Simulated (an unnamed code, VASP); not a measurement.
# Cr2CuSe4: VASP beside the unnamed code, part 2 of 2

One calculation is typed for both programs; each brings its own data sets and cutoff. How far apart do they land? The cell is taken from a series of VASP runs on this material, whose earlier steps may have relaxed, scaled or displaced it; both programs get it as it stands.

VASP 6.6.1 and the unnamed code.

So far. Step 2 (VASP: single point, PBE, DFT+U): The run ends at a pressure of 5.05 GPa, with forces up to 0.41 eV/Å.

In doubt: warnings of the run leave room for a lower electronic state, so energies may not be the lowest and differences between runs may mislead.

## 3. The unnamed code: single point, PBE, DFT+U

Level of this step: the unnamed code beside VASP: Kohn-Sham DFT, plane waves, PBE, DFT+U (unnamed code).

The unnamed code runs on its default PAW (the set named soft_2) files.

The same cell, functional, mesh and smearing now go to the unnamed code, which takes its cutoff from its data sets.

Contents of input.yaml:

```yaml
crystal:
  lattice:
    - [0.0, 5.1685, 5.1685]
    - [5.1685, 0.0, 5.1685]
    - [5.1685, 5.1685, 0.0]
  atoms:
    - { symbol: Cr, position: [0.125, 0.125, 0.125], spin: 3.0 }
    - { symbol: Cr, position: [0.625, 0.125, 0.125], spin: 3.0 }
    - { symbol: Cr, position: [0.125, 0.125, 0.625], spin: 3.0 }
    - { symbol: Cr, position: [0.125, 0.625, 0.125], spin: -3.0 }
    - { symbol: Cu, position: [0.75, 0.75, 0.75], spin: 1.0 }
    - { symbol: Cu, position: [0.5, 0.5, 0.5], spin: -1.0 }
    - { symbol: Se, position: [0.88239, 0.88239, 0.88239] }
    - { symbol: Se, position: [0.89717, 0.36761, 0.36761] }
    - { symbol: Se, position: [0.88239, 0.88239, 0.35283] }
    - { symbol: Se, position: [0.36761, 0.89717, 0.36761] }
    - { symbol: Se, position: [0.35283, 0.88239, 0.88239] }
    - { symbol: Se, position: [0.36761, 0.36761, 0.36761] }
    - { symbol: Se, position: [0.88239, 0.35283, 0.88239] }
    - { symbol: Se, position: [0.36761, 0.36761, 0.89717] }
hamiltonian:
  xc: pbe
  pseudopotentials: { kind: paw }
  hubbard:
    sites:
      - { species: Cr, l: d, u_eff: 3.5 }
      - { species: Cu, l: d, u_eff: 6.0 }
magnetization:
  spin_polarized: true
kpoints:
  mp_grid: { grid: [4, 4, 4] }
scf:
  occupations: { method: fermi_dirac, width: 0.1 }
  n_extra_bands: 16
output:
  forces: true
  stress: true
  eigenvalues: true
```

On the command line:

```bash
$ dft run input.yaml --threads 4 --pin off --max-ram 9216MiB --backend cpu --events-out ev --progress --plain --runs-dir out
```

Numbers of over 12 decimals in the logs are rounded to 6 here.

What it wrote:

```text
Warning: the band count 127 (scf.n_extra_bands) hosts the net moment |M| = 6.0000 μB (N_el = 222) but caps the reachable moment at 2·n_bands − N_el = 32.0000 μB, below the 142 bands that the automatic rule leaves for it — a moment growing past the seed, or the majority channel's smearing tail, pins there with fewer empty majority states than that count leaves; raise or omit scf.n_extra_bands unless the cap is intended
Cr: projections on atomic orbitals take those of the free atom [Ne] 3s2 3p6 3d5 4s1, of charge +0.00 (hamiltonian.pseudopotentials.projection_atoms); the dataset's partial waves leave at most 7.0e-7 of an orbital's norm unspanned inside its sphere
Cu: projections on atomic orbitals take those of the free atom [Ne] 3s2 3p6 3d10 4s1, of charge +0.00 (hamiltonian.pseudopotentials.projection_atoms); the dataset's partial waves leave at most 2.0e-6 of an orbital's norm unspanned inside its sphere
Se: projections on atomic orbitals take those of the free atom [Ar] 3d10 4s2 4p4, of charge +0.00 (hamiltonian.pseudopotentials.projection_atoms); the dataset's partial waves leave at most 2.3e-6 of an orbital's norm unspanned inside its sphere
scf.n_extra_bands = 16 over 111 filled bands (N_el = 222.0): the run solves 127 bands
Engine: dft, aarch64-unknown-linux-gnu
Pseudopotentials: kind: paw
Pseudopotential: Cr, paw, valence charge 14, recommended cutoff 420 eV (normal), Cr.paw
Pseudopotential: Cu, paw, valence charge 19, recommended cutoff 420 eV (normal), Cu.paw
Pseudopotential: Se, paw, valence charge 16, recommended cutoff 420 eV (normal), Se.paw
Functional definition: PBE
  parameter kappa = 0.804
  parameter beta = 0.066725
  exchange = pbe_x(kappa = kappa, mu = beta*pi^2/3)
  correlation = pbe_c(beta = beta)
Crystal: 14 atoms, lattice volume = 276.136 Å³
Basis set: ecut = 420 eV, 5329 PW (Γ), exchange–correlation on 100×100×100 points (8 copies of the dense FFT grid, shifted against one another)
Bands: 127, of which v1, the nominal top of the filled ones, is band 111 counted from 1 (110 counted from 0)
Symmetry: 6 space group operations
Space group: R3m (ITA 160), of the structure as read, at distance tolerance 6.5e-5 Å
Magnetic group: BNS 160.65 (UNI 1295), of the structure as read, at distance tolerance 6.5e-5 Å
k-points: 13 of 64 (time reversal used)
Non-local potential: Cr, projectors of the file, l = 0: 3, l = 1: 2, l = 2: 3, l = 3: 1
Non-local potential: Cu, projectors of the file, l = 0: 3, l = 1: 2, l = 2: 3, l = 3: 1
Non-local potential: Se, projectors of the file, l = 0: 2, l = 1: 2, l = 2: 3, l = 3: 1
PAW form: soft (Blöchl's): semilocal exchange-correlation on the pseudo side does not see the compensation charge
PAW one-centre angular grid: Cr, 590 points (default); XC on 64 Gauss nodes
PAW one-centre angular grid: Cu, 590 points (default); XC on 64 Gauss nodes
PAW one-centre angular grid: Se, 590 points (default); XC on 64 Gauss nodes
Initial density: superposition of atomic densities (chi_scale 0.1, normalization cell, long waves kept (reshape's long-wave potential 0.09 eV rms))
Starting moments: Σ|m| = 14 μB on 6 of 14 sites
Initial wavefunctions: pseudopotential atomic-orbital guess
Functional: x = pbe(κ = 0.804, μ = 0.219515), c = pbe(β = 0.066725)
SCF iter   1: F=—  HF=-70518.820640 eV  |F-HF|=—  |Δ(HF+E_count)|=         —  Δρ=1.68e-1 (↑1.68e-1 ↓1.56e-1)  dr2=2.83e2  dr2_m=8.04e0  M=7.231 μB ∫|m|=20.233 μB  β_m=1.00  ethr=3.10e-3  ⟨swp⟩=5.6  Hψ=11237  notcnv=0
preconditioner: auto → Kerker (q_TF=auto, 2.631 Å⁻¹)  [metal: Δε(μ)=0.038 eV  Ē_g=6.905 eV  σ=0.100 eV  W_gap=0.09  n_scr=64 (ndim 8)  ℏωp=21.7 eV  f_vac=0.031  D(μ)=13.25/eV (n_scr^D=112)]
spin=Collinear: Kerker preconditioning applied to the charge; magnetization (m = ρ↑ − ρ↓) channel mixes plain (no charge-response kernel on spin).
SCF iter   2: F=—  HF=-70517.529569 eV  |F-HF|=—  |Δ(HF+E_count)|=    1.29e0  Δρ=1.22e-1 (↑1.22e-1 ↓1.13e-1)  dr2=3.16e1  dr2_m=2.16e1  M=5.250 μB ∫|m|=15.167 μB  β_m=0.30  ethr=3.10e-3  ⟨swp⟩=4.0  Hψ=9534  notcnv=0  defer=15
SCF iter   3: F=—  HF=-70509.048296 eV  |F-HF|=—  |Δ(HF+E_count)|=    8.48e0  Δρ=6.60e-2 (↑6.60e-2 ↓6.49e-2)  dr2=5.26e0  dr2_m=9.04e0  M=5.453 μB ∫|m|=15.817 μB  β_m=0.30  ethr=3.10e-3  ⟨swp⟩=3.0  Hψ=8317  notcnv=0  defer=110
SCF iter   4: F=—  HF=-70510.321641 eV  |F-HF|=—  |Δ(HF+E_count)|=    1.27e0  Δρ=4.34e-2 (↑4.34e-2 ↓4.12e-2)  dr2=7.03e0  dr2_m=3.15e0  M=5.697 μB ∫|m|=16.437 μB  β_m=0.30  ethr=2.37e-3  ⟨swp⟩=3.0  Hψ=7309  notcnv=0  defer=109
SCF iter   5: F=—  HF=-70509.982771 eV  |F-HF|=—  |Δ(HF+E_count)|=   3.39e-1  Δρ=3.60e-2 (↑3.33e-2 ↓3.60e-2)  dr2=9.09e-1  dr2_m=2.77e0  M=5.441 μB ∫|m|=15.988 μB  β_m=0.30  ethr=2.37e-3  ⟨swp⟩=2.4  Hψ=6852  notcnv=0  defer=106
SCF iter   6: F=—  HF=-70510.393029 eV  |F-HF|=—  |Δ(HF+E_count)|=   4.10e-1  Δρ=2.62e-2 (↑2.61e-2 ↓2.62e-2)  dr2=8.27e-1  dr2_m=1.49e0  M=5.415 μB ∫|m|=15.848 μB  β_m=0.30  ethr=4.09e-4  ⟨swp⟩=2.2  Hψ=4052  notcnv=0  defer=120
SCF iter   7: F=—  HF=-70510.450095 eV  |F-HF|=—  |Δ(HF+E_count)|=   5.71e-2  Δρ=1.77e-2 (↑1.77e-2 ↓1.71e-2)  dr2=4.22e-2  dr2_m=7.53e-1  M=5.429 μB ∫|m|=15.815 μB  β_m=0.30  ethr=3.73e-4  ⟨swp⟩=2.5  Hψ=5269  notcnv=0  defer=125
[...]
SCF iter  12: F=—  HF=-70510.753944 eV  |F-HF|=—  |Δ(HF+E_count)|=   2.61e-3  Δρ=8.97e-4 (↑8.97e-4 ↓6.99e-4)  dr2=5.53e-3  dr2_m=6.15e-5  M=5.416 μB ∫|m|=15.371 μB  β_m=0.68  ethr=1.11e-6  ⟨swp⟩=2.1  Hψ=6104  notcnv=0  defer=127
SCF iter  13: F=—  HF=-70510.752940 eV  |F-HF|=—  |Δ(HF+E_count)|=   1.00e-3  Δρ=2.65e-4 (↑2.65e-4 ↓2.49e-4)  dr2=5.99e-4  dr2_m=2.41e-5  M=5.413 μB ∫|m|=15.352 μB  β_m=0.84  ethr=1.11e-6  ⟨swp⟩=2.0  Hψ=6065  notcnv=0  defer=127
SCF iter  14: F=—  HF=-70510.753098 eV  |F-HF|=—  |Δ(HF+E_count)|=   1.58e-4  Δρ=3.33e-4 (↑3.33e-4 ↓2.04e-4)  dr2=5.61e-4  dr2_m=2.79e-5  M=5.412 μB ∫|m|=15.337 μB  β_m=0.63  ethr=2.70e-7  ⟨swp⟩=2.0  Hψ=6039  notcnv=0  defer=127
SCF iter  15: F=—  HF=-70510.753007 eV  |F-HF|=—  |Δ(HF+E_count)|=   9.10e-5  Δρ=4.17e-5 (↑4.17e-5 ↓4.11e-5)  dr2=2.13e-5  dr2_m=1.94e-6  M=5.414 μB ∫|m|=15.329 μB  β_m=0.76  ethr=2.53e-7  ⟨swp⟩=2.0  Hψ=6056  notcnv=0  defer=127
SCF iter  16: F=—  HF=-70510.753019 eV  |F-HF|=—  |Δ(HF+E_count)|=   1.21e-5  Δρ=4.14e-5 (↑4.14e-5 ↓3.60e-5)  dr2=1.85e-5  dr2_m=1.22e-6  M=5.414 μB ∫|m|=15.330 μB  β_m=0.88  ethr=9.61e-9  ⟨swp⟩=2.0  Hψ=5835  notcnv=0  defer=132
SCF iter  17: F=—  HF=-70510.753022 eV  |F-HF|=—  |Δ(HF+E_count)|=   3.25e-6  Δρ=3.48e-5 (↑3.48e-5 ↓1.27e-5)  dr2=8.58e-6  dr2_m=5.45e-7  M=5.414 μB ∫|m|=15.332 μB  β_m=0.79  ethr=8.33e-9  ⟨swp⟩=2.0  Hψ=5742  notcnv=0  defer=132
SCF iter  18: F=—  HF=-70510.753023 eV  |F-HF|=—  |Δ(HF+E_count)|=   4.56e-7  Δρ=2.58e-5 (↑1.87e-5 ↓2.58e-5)  dr2=3.29e-6  dr2_m=2.41e-7  M=5.414 μB ∫|m|=15.332 μB  β_m=0.64  ethr=3.87e-9  ⟨swp⟩=2.0  Hψ=6057  notcnv=0  defer=132
SCF iter  19: F=—  HF=-70510.753022 eV  |F-HF|=—  |Δ(HF+E_count)|=   4.23e-7  Δρ=6.17e-6 (↑5.85e-6 ↓6.17e-6)  dr2=2.72e-7  dr2_m=5.56e-9  M=5.414 μB ∫|m|=15.333 μB  β_m=0.61  ethr=1.48e-9  ⟨swp⟩=2.0  Hψ=5959  notcnv=0  defer=132
SCF iter  20: F=-70510.753022 eV  HF=-70510.753022 eV  |F-HF|=2.95e-8  |Δ(HF+E_count)|=   5.98e-8  Δρ=4.59e-6 (↑3.37e-6 ↓4.59e-6)  dr2=6.37e-8  dr2_m=2.60e-8  M=5.414 μB ∫|m|=15.333 μB  ethr=4.50e-11  ⟨swp⟩=10.3  Hψ=14781  notcnv=0
SCF 1 converged in 20 iterations: F = -70510.753022 eV  dr2 = 6.37e-8
  greatest PAW one-centre occupation: 1.000 electrons in one spin orbital (limit 2), on the Cu atom at site 4 (counted from 0), in its partial waves of l = 0
WARN: an SCF from ferrimagnetic starting moments (3.20, 3.20, 3.20, 3.13, 1.00, -1.00, 0.00, 0.00, 0.00, 0.00, 0.00, 0.00, 0.00, 0.00 Bohr magnetons, atom by atom) was not made, by what the run has read of turns of its moments that order reads lower: the deck asks for what bars it, or types moments that do (magnetization.spin_polarized, in the input reference, names some of the keys), or the run goes by scf.lower_state_search: light, the default, which as a rule tries one only behind a close that has lost an order of both signs, or on which an open d or half-filled 4f shell of a PAW file has lost a moment that was set nearer to Hund's than to what is left; [rest of the remark cut]
SCF converged after 20 iterations
Magnetization: 5.4140 μB (113.7070 up, 108.2930 down)
Absolute magnetization: 15.2865 μB (∫|ρ↑−ρ↓|, with the PAW one-centre terms)
Spin contamination: 4.2536 ħ² per cell (⟨S²⟩ above its minimum at these occupations)
Per-site moments (μB) at R_I (Å): [(3.029802, 1.035451), (3.029802, 1.035451), (3.029802, 1.035451), (-2.957035, 1.035451), (-0.039199, 0.977765), (-0.039199, 0.977765), (-0.088852, 0.977765), (-0.088854, 0.977765), (-0.088852, 0.977765), (-0.177759, 0.977765), (-0.088852, 0.977765), (-0.088854, 0.977765), (-0.177756, 0.977765), (-0.088854, 0.977765)]
Free energy (F): -70510.753022 eV
Harris-Foulkes:  -70510.753022 eV  (|F-HF|=2.95e-8)
Internal energy: -70510.601875 eV  (E = F + TS)
E sigma→0 (E₀):  -70510.677448 eV
Entropy (-TS):   -0.151148 eV (-10.796 meV/atom)
Fermi energy:    9.888396 eV
--- Per-component energies (eV) ---
  E_band       = -4842.920147
  E_kinetic    = 2923.873816
  E_local      = -35894.541148  (includes V_loc(G=0)·N_el)
  E_nonlocal   = -3632.249213
  E_hartree    = 16859.460355
  E_xc         = -1568.201963
  E_vxc        = -1724.766876  (∫ρ·V_xc dr)
  E_hubbard    = 8.570984  (on-site DFT+U / exact-exchange correction)
  E_vhub       = -75.359501  (the Hubbard potential's part of the band-sum identity)
  E_paw        = -23426.992251  (= ΣΔE_a)
  E_vpaw       = -158.780955  (= ΣTr[D̂ρ^β])
  E_aug_tail   = -0.002599  (compensation charges beyond the density's cutoff)
  E_ewald      = -25780.519855
  E_smearing   = -0.151148  (= −TS)
  E_closure    = -0.000000  (closes the sum)
  Σ components = -70510.753022   (vs F -70510.753022, Δ=0.00e0)
--- Forces (eV/Å), atoms counted from 1 ---
  atom   1  Cr     0.00000296     0.00000036     0.00000296
  atom   2  Cr     0.00000296    -0.00000296    -0.00000036
  atom   3  Cr    -0.00000036    -0.00000296     0.00000296
  atom   4  Cr    -0.00000301     0.00000301    -0.00000301
  atom   5  Cu     0.01265850    -0.01265850     0.01265850
  atom   6  Cu    -0.01265937     0.01265937    -0.01265937
  atom   7  Se    -0.12258042    -0.15298818    -0.12258042
  atom   8  Se     0.12257140    -0.12257140    -0.15297844
  atom   9  Se     0.15298818     0.12258042    -0.12258042
  atom  10  Se    -0.06091906     0.06091906    -0.06091906
  atom  11  Se    -0.12258042     0.12258042     0.15298818
  atom  12  Se     0.12257140     0.15297844     0.12257140
  atom  13  Se     0.06092918    -0.06092918     0.06092918
  atom  14  Se    -0.15297844    -0.12257140     0.12257140
  max |Σ_I F_I| component: 3.52e-6 eV/Å
--- Stress (GPa, compression-positive) ---
        5.395286       0.250829      -0.250829
        0.250829       5.395286       0.250829
       -0.250829       0.250829       5.395286
  P = ⅓ Tr σ = 5.3953 GPa (53.953 kbar)
--- Band table (eV; the first three rows and the last of 26) ---
  k-point 0 ↑: bands = [... 107 lower, 8.5632, 8.5645, 8.5645, 9.0592, 9.0592, 10.6187, 10.6187, 10.6228, ... 12 higher]
  k-point 1 ↑: bands = [... 107 lower, 8.6567, 8.7314, 8.7622, 8.8788, 9.0916, 9.6375, 10.4364, 10.4742, ... 12 higher]
  k-point 2 ↑: bands = [... 107 lower, 8.6652, 8.6798, 8.7128, 8.9391, 9.2927, 9.6049, 9.9839, 9.9868, ... 12 higher]
  k-point 12 ↓: bands = [... 107 lower, 9.1958, 9.3527, 11.3517, 11.8912, 13.1679, 13.1944, 13.3400, 13.4131, ... 12 higher]
Occupation matrices written to <dir>
```

The job ended after 62 s (4 threads of Arm Neoverse V1, shared host; peak memory 1.7 GiB; 4 min of CPU time).

The run ends at a pressure of 5.40 GPa, with forces up to 0.23 eV/Å.

## 4. Side by side

Known differences besides the potentials themselves: U acts on the PAW sphere in VASP and on atomic orbitals in the unnamed code, so only states and trends compare; the data sets hold 222 valence electrons in the unnamed code (default PAW (the set named soft_2) files) and 118 in VASP; the cutoff is 420 eV in the unnamed code and 360 eV in VASP (PREC = Normal); site moments are counted in spheres of each program's own size. Total energies have different zeros and are not compared.

Compared:

```tsv
quantity	unnamed code	VASP	difference
pressure (GPa)	5.40	5.05	+0.35
total moment (μB)	5.41	5.48	-0.07
moment on Cr1 (μB)	3.03	3.15	-0.12
moment on Cr2 (μB)	3.03	3.15	-0.12
moment on Cr3 (μB)	3.03	3.15	-0.12
moment on Cr4 (μB)	-2.96	-3.07	+0.12
moment on Se10 (μB)	-0.18	-0.16	-0.01
moment on Se13 (μB)	-0.18	-0.16	-0.01
moment on Se7 (μB)	-0.09	-0.09	0.00
moment on Se8 (μB)	-0.09	-0.09	0.00
```

Forces on 8 of the 14 atoms, those with the largest forces and the largest differences (eV/Å; atoms numbered as in POSCAR):

```tsv
atom	unnamed code x, y, z	VASP x, y, z
Se7	-0.123, -0.153, -0.123	-0.225, -0.259, -0.225
Se8	0.123, -0.123, -0.153	0.225, -0.225, -0.259
Se9	0.153, 0.123, -0.123	0.259, 0.225, -0.225
Se10	-0.061, 0.061, -0.061	-0.176, 0.176, -0.176
Se11	-0.123, 0.123, 0.153	-0.225, 0.225, 0.259
Se12	0.123, 0.153, 0.123	0.225, 0.259, 0.225
Se13	0.061, -0.061, 0.061	0.176, -0.176, 0.176
Se14	-0.153, -0.123, 0.123	-0.259, -0.225, 0.225
```

The forces differ by 81 meV/Å r.m.s., which is 47.8 % of the r.m.s. force of 0.17 eV/Å (both taken over all components).

## 5. Summary of results

```yaml
difference_in_total_moment_single_point_pbe_dft_u: -0.069 μB
r_m_s_force_difference_single_point_pbe_dft_u: 81 meV/Å
```

What this shows: The r.m.s. force difference is 81 meV/Å (single point, PBE, DFT+U). How closely two codes agree says nothing of how well the functional describes the real material.

[Lines on the potential files, build, host, timing and source positions are cut from VASP's logs without a mark.]

[Logs are printed without paths, hosts, clocks, repeated set-up lines and the standing remarks that a program may print on its own settings, such as how far it seeks lower states.]

[Hosts, paths, dates, database ids (printed as entryN), source tags and the programs' standing remarks are cut or masked in the printed files.]
